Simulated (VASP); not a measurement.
# YbSe (Fm-3m) in VASP: single point with HSE06

Aim: the single point of YbSe with HSE06.

All numbers are computed with VASP 6.6.1; they aren't measurements. Logs are shortened: lines on timing, memory, paths and dates and some standing lists are left out, and cuts for length are marked.

### 1 The cell of the first run

The structure is cubic, space group Fm-3m (No. 225). The conventional cell has a = 5.865 Å, b = 5.865 Å, c = 5.865 Å, α = 90.00°, β = 90.00°, γ = 90.00°. Within 3.9 Å of Yb (site symmetry m-3m) lie 6 Se at 2.93 Å. Se (site symmetry m-3m) has 6 Yb at 2.93 Å within 3.9 Å.

### 2 Single point, HSE06, collinear spin, ferromagnetic start

POSCAR

```
YbSe
1.0
    0.0000000000      2.9323400800      2.9323400800
    2.9323400800      0.0000000000      2.9323400800
    2.9323400800      2.9323400800      0.0000000000
Yb Se
1 1
Direct
    0.0000000000      0.0000000000      0.0000000000
    0.5000000000      0.5000000000      0.5000000000
```

INCAR.step1

```
ALGO = Normal
EDIFF = 1E-5
ENCUT = 520
GGA = PE
ISIF = 2
ISMEAR = -1
ISPIN = 2
LASPH = T
LCHARG = F
LMAXMIX = 6
LORBIT = 11
LREAL = F
LWAVE = T
MAGMOM = 1 0
NBANDS = 26
NELM = 150
PREC = Accurate
SIGMA = 0.1
```

INCAR.step2

```
ALGO = Normal
EDIFF = 1E-7
ENCUT = 520
GGA = PE
HFSCREEN = 0.2079
ISIF = 2
ISMEAR = -1
ISPIN = 2
ISTART = 1
LASPH = T
LCHARG = F
LHFCALC = T
LMAXMIX = 6
LORBIT = 11
LREAL = F
LWAVE = F
MAGMOM = 1 0
NBANDS = 26
NELM = 150
PREC = Accurate
PRECFOCK = Normal
SIGMA = 0.1
```

KPOINTS

```
k-points
0
Gamma
  3 3 3
```

Potentials or basis: VASP PAW PBE potentials, release 64 (Yb, Se).

Launch:

```
cat potpaw_PBE.64/Yb/POTCAR potpaw_PBE.64/Se/POTCAR > POTCAR
cp INCAR.step1 INCAR
mpirun -np 1 vasp_std > vasp.out
cp INCAR.step2 INCAR
mpirun -np 1 vasp_std > vasp.out
```

OUTCAR:

```text
EDIFF = 1E-7
   ENCUT = 520
   GGA = PE
   HFSCREEN = 0.2079
   ISIF = 2
   ISMEAR = -1
   ISPIN = 2
   ISTART = 1
   LASPH = T
   LHFCALC = T
   LORBIT = 11
   LREAL = F
   NELM = 150
   PREC = Accurate
   PRECFOCK = Normal

 ion  position               nearest neighbor table
   1  0.000  0.000  0.000-   2 2.93   2 2.93   2 2.93   2 2.93   2 2.93   2 2.93
   2  0.500  0.500  0.500-   1 2.93   1 2.93   1 2.93   1 2.93   1 2.93   1 2.93

  LATTYP: Found a face centered cubic cell.
 ALAT       =     5.8646801600

  Lattice vectors:

 A1 = (   0.0000000000,   2.9323400800,   2.9323400800)
 A2 = (   2.9323400800,   0.0000000000,   2.9323400800)
 A3 = (   2.9323400800,   2.9323400800,   0.0000000000)

Analysis of symmetry for initial positions (statically):
=====================================================================
 Subroutine PRICEL returns:
 Original cell was already a primitive cell.

 Routine SETGRP: Setting up the symmetry group for a
 face centered cubic supercell.

 Subroutine GETGRP returns: Found 48 space group operations
 (whereof 48 operations were pure point group operations)
 out of a pool of 48 trial point group operations.

The static configuration has the point symmetry O_h .

Analysis of symmetry for dynamics (positions and initial velocities):
=====================================================================
 Subroutine PRICEL returns:
 Original cell was already a primitive cell.

 Routine SETGRP: Setting up the symmetry group for a
 face centered cubic supercell.

 Subroutine GETGRP returns: Found 48 space group operations
 (whereof 48 operations were pure point group operations)
 out of a pool of 48 trial point group operations.

The dynamic configuration has the point symmetry O_h .

Analysis of structural, dynamic, and magnetic symmetry:
=====================================================================
 Subroutine PRICEL returns:
 Original cell was already a primitive cell.

 Routine SETGRP: Setting up the symmetry group for a
 face centered cubic supercell.

 Subroutine GETGRP returns: Found 48 space group operations
 (whereof 48 operations were pure point group operations)
 out of a pool of 48 trial point group operations.

The overall configuration has the point symmetry O_h .

 Subroutine INISYM returns: Found 48 space group operations
 (whereof 48 operations are pure point group operations),
 and found     1 'primitive' translations

----------------------------------------------------------------------------------------

                                     Primitive cell

  volume of cell :      50.4281

  direct lattice vectors                    reciprocal lattice vectors
     0.000000000  2.932340080  2.932340080    -0.170512282  0.170512282  0.170512282
     2.932340080  0.000000000  2.932340080     0.170512282 -0.170512282  0.170512282
     2.932340080  2.932340080  0.000000000     0.170512282  0.170512282 -0.170512282

  length of vectors
     4.146955111  4.146955111  4.146955111     0.295335937  0.295335937  0.295335937

  position of ions in fractional coordinates (direct lattice)
     0.000000000  0.000000000  0.000000000
     0.500000000  0.500000000  0.500000000

  ion indices of the primitive-cell ions
   primitive index   ion index
                 1           1
                 2           2

----------------------------------------------------------------------------------------

 KPOINTS: k-points

Automatic generation of k-mesh.
 Grid dimensions read from file:
 generate k-points for:    3    3    3

 Generating k-lattice:

  Cartesian coordinates                     Fractional coordinates (reciprocal lattice)
    -0.056837427  0.056837427  0.056837427     0.333333333  0.000000000  0.000000000
     0.056837427 -0.056837427  0.056837427     0.000000000  0.333333333  0.000000000
     0.056837427  0.056837427 -0.056837427     0.000000000  0.000000000  0.333333333

  Length of vectors
     0.098445312  0.098445312  0.098445312

  Shift w.r.t. Gamma in fractional coordinates (k-lattice)
     0.000000000  0.000000000  0.000000000

 Subroutine IBZKPT returns following result:
 ===========================================

 Found      4 irreducible k-points:

 Following reciprocal coordinates:
            Coordinates               Weight
  0.000000  0.000000  0.000000      1.000000
  0.333333  0.000000  0.000000      8.000000
  0.333333  0.333333  0.000000      6.000000
 -0.333333  0.333333  0.000000     12.000000
   k-points           NKPTS =      4   k-points in BZ     NKDIM =     27   number of bands    NBANDS=     26
   number of dos      NEDOS =    301   number of ions     NIONS =      2
   total plane-waves  NPLWV =  32768
   dimension x,y,z NGX =    32 NGY =   32 NGZ =   32
   dimension x,y,z NGXF=    64 NGYF=   64 NGZF=   64
   ions per type =               1   1
   NGX,Y,Z   is equivalent  to a cutoff of  12.83, 12.83, 12.83 a.u.
   NGXF,Y,Z  is equivalent  to a cutoff of  25.66, 25.66, 25.66 a.u.
 SYSTEM =  unknown system
   PREC   = accura    normal or accurate (medium, high low for compatibility)
   ISTART =      1    job   : 0-new  1-cont  2-samecut
   ICHARG =      0    charge: 1-file 2-atom 10-const
   ISPIN  =      2    spin polarized calculation?
   LNONCOLLINEAR =      F non collinear calculations
   LSORBIT =      F    spin-orbit coupling
   LASPH  =      T    aspherical Exc in radial PAW
   ENCUT  =  520.0 eV  38.22 Ry    6.18 a.u.   7.71  7.71  7.71*2*pi/ulx,y,z
   NELM   =    150;   NELMIN=  2; NELMDL=  0     # of ELM steps
   EDIFF  = 0.1E-06   stopping-criterion for ELM
   LREAL  =      F    real-space projection
   EDIFFG = 0.1E-05   stopping-criterion for IOM
   NSW    =      0    number of steps for IOM
   IBRION =     -1    ionic relax: 0-MD 1-quasi-New 2-CG
   NFREE  =      0    steps in history (QN), initial steepest desc. (CG)
   ISIF   =      2    stress and relaxation
   ISYM   =      3    0-nonsym 1-usesym 2-fastsym
   POTIM  = 0.5000    time-step for ionic-motion
   TEBEG  =    0.0;   TEEND  =   0.0 temperature during run
   PSTRESS=    0.0 pullay stress
   NELECT =      30.0000    total number of electrons
   NUPDOWN=      -1.0000    fix difference up-down
   EMIN   =  10.00;   EMAX   =-10.00  energy-range for DOS
   EFERMI =   0.00;   METHOD = LEGACY
   ISMEAR =    -1;   SIGMA  =   0.10  broadening in eV -4-tet -1-fermi 0-gaus
   EFERMI_NEDOS =   21; number of points for ismear=-14 and -15
   IALGO  =     38    algorithm
   IMIX   =      1    mixing-type and parameters
     AMIX     =   0.40;   BMIX     =  1.00
     AMIX_MAG =   1.60;   BMIX_MAG =  1.00
  volume/ion in A,a.u.               =      25.21       170.15
  Fermi-wavevector in a.u.,A,eV,Ry     =   1.376864  2.601895 25.793290  1.895753
  Thomas-Fermi vector in A             =   2.502069
   LORBIT       =     11    0 simple, 1 ext, 2 COOP (PROOUT), +10 PAW based schemes
   GGA     = PE    functional components
   LHFCALC =     T    Hartree Fock is set to
   PRECFOCK=normal    Normal, Fast or Accurate (Low or Medium for compatibility)
   ENCUT4O =  -1.0   cutoff for four orbital integrals eV
   NKREDX  =     1    reduce k-point grid by
   NKREDY  =     1    reduce k-point grid by
   NKREDZ  =     1    reduce k-point grid by
   AEXX    =    0.2500 exact exchange contribution
   HFSCREEN=    0.2079 screening length (either q_TF or 0.3 A-1)
   HFSCREENC=   0.2079 screening length for correlation (either q_TF or 0.3 A-1)
   ENCUTFOCK=  -1.0 apply spherical cutoff to Coloumb kernel
   IVDW    =     0    specifies the selected vdW correction
   LEPSILON=     F    determine dielectric tensor
   LRPA    =     F    only Hartree local field effects (RPA)
 spin polarized calculation
  energy-cutoff  :      520.00
  volume of cell :       50.43
 maximum number of plane-waves:      1363
  NGX = 24; NGY = 24; NGZ = 24

 number of electron      29.9999994 magnetization      -0.0000068

 number of electron      29.9999994 magnetization       0.0000040

 Free energy of the ion-electron system (eV)
  ---------------------------------------------------
  ext. energy  EPLUGINS =         0.00000000
  ---------------------------------------------------
  free energy    TOTEN  =       -13.40635303 eV

  energy without entropy =      -13.40534408  energy(sigma->0) =      -13.40584856

 E-fermi :   3.6030     XC(G=0):  -8.3073

 val. band max:        2.9443858551   @ k =   0.0000   0.0000   0.0000
 cond. band min:       4.2649095072   @ k =   0.3333   0.3333   0.0000
 fundamental gap:      1.3205236521
 Fermi energy:         3.6029886225

 spin component 1

 k-point     1 :       0.0000    0.0000    0.0000
  band No.  band energies     occupation
      1     -49.8920      1.00000
      2     -21.1380      1.00000
      3     -21.1380      1.00000
      4     -21.1380      1.00000
      5     -11.9498      1.00000
      6       0.7743      1.00000
[... 18 lines left out ...]
     25      18.8063      0.00000
     26      18.8116      0.00000
[... 63 lines left out ...]
      3     -21.2520      1.00000
      4     -21.1712      1.00000
      5     -11.0074      1.00000
      6      -1.7330      1.00000
[... 18 lines left out ...]
     25      16.0868      0.00000
     26      17.6534      0.00000
 Fermi energy:         3.6029886225

 spin component 2

 k-point     1 :       0.0000    0.0000    0.0000
  band No.  band energies     occupation
      1     -49.8920      1.00000
      2     -21.1380      1.00000
      3     -21.1380      1.00000
      4     -21.1380      1.00000
      5     -11.9498      1.00000
      6       0.7743      1.00000
[... 18 lines left out ...]
     25      18.8094      0.00000
     26      18.8116      0.00000
[... 64 lines left out ...]
      4     -21.1712      1.00000
      5     -11.0074      1.00000
      6      -1.7330      1.00000
[... 18 lines left out ...]
     25      16.0868      0.00000
     26      17.6534      0.00000

------------------------ aborting loop because EDIFF is reached ----------------------------------------

  FORCE on cell =-STRESS in cart. coord.  units (eV):
  Direction    XX          YY          ZZ          XY          YZ          ZX
  --------------------------------------------------------------------------------------
  -------------------------------------------------------------------------------------
  Total        0.9415939      0.9415939      0.9415939     -0.0000000      0.0000000      0.0000000
  in kB       29.9158415     29.9158415     29.9158415     -0.0000000      0.0000000      0.0000000
  external PRESSURE =      29.9158415 kB  Pullay stress =       0.0000000 kB

 VOLUME and BASIS-vectors are now :
 -----------------------------------------------------------------------------
  energy-cutoff  :      520.00
  volume of cell :       50.43
      direct lattice vectors                 reciprocal lattice vectors
     0.000000000  2.932340080  2.932340080    -0.170512282  0.170512282  0.170512282
     2.932340080  0.000000000  2.932340080     0.170512282 -0.170512282  0.170512282
     2.932340080  2.932340080  0.000000000     0.170512282  0.170512282 -0.170512282

 POSITION                                       TOTAL-FORCE (eV/Angst)
 -----------------------------------------------------------------------------------
      0.00000      0.00000      0.00000         0.000000      0.000000      0.000000
      2.93234      2.93234      2.93234         0.000000     -0.000000     -0.000000
 -----------------------------------------------------------------------------------
    total drift:                                0.000007      0.000010      0.000007

  FREE ENERGIE OF THE ION-ELECTRON SYSTEM (eV)
  ---------------------------------------------------
  free  energy   TOTEN  =       -13.4063530313 eV

  energy  without entropy=      -13.4053440819  energy(sigma->0) =      -13.40584856

 total charge

# of ion       s       p       d       f       tot
--------------------------------------------------
    1        2.087   6.097   0.264  13.822  22.270
    2        1.435   2.579   0.011   0.000   4.025
--------------------------------------------------
tot          3.522   8.676   0.275  13.822  26.296

 magnetization (x)

# of ion       s       p       d       f       tot
--------------------------------------------------
    1       -0.000   0.000  -0.000   0.000   0.000
    2       -0.000  -0.000  -0.000   0.000  -0.000
--------------------------------------------------
tot         -0.000   0.000  -0.000   0.000   0.000
```

Run time: 23 min. Hardware: 1 thread of AMD EPYC 7R13 (Zen 3), shared host; peak memory 0.29 GiB.

What came out:

| Quantity | Value |
| --- | --- |
| Free energy | -13.4064 eV |
| Pressure | 3.0 GPa |
| Band gap on the k mesh | 1.32 eV (least direct gap 1.57 eV) |
| Net moment | 0.00 μB per cell |
| Valence electrons inside the program's atomic spheres | Yb 22.27; Se 4.03 |

Levels at points of the mesh, in eV from the valence-band top:
Spin up:
| k point | band 11 | band 12 | band 13 | band 14 | band 15 | band 16 | band 17 | band 18 | band 19 | band 20 |
| --- | --- | --- | --- | --- | --- | --- | --- | --- | --- | --- |
| (0.00, 0.00, 0.00) | -0.44 | -0.44 | 0.00 | 0.00 | 0.00 | 2.30 | 3.20 | 3.20 | 3.20 | 4.24 |
Spin down:
```csv
k point,band 12,band 13,band 14,band 15,band 16,band 17,band 18,band 19
"(0.00, 0.00, 0.00)",-0.44,0.00,0.00,0.00,2.30,3.20,3.20,3.20
```

Caveat: the k points lie up to 0.62 Å⁻¹ apart; the PAW data sets were made with another functional, which shifts forces and pressure a little; spin-orbit coupling is left out, which moves the levels of the heavy elements; an odd mesh through Γ misses points on the zone boundary, where band edges can lie.
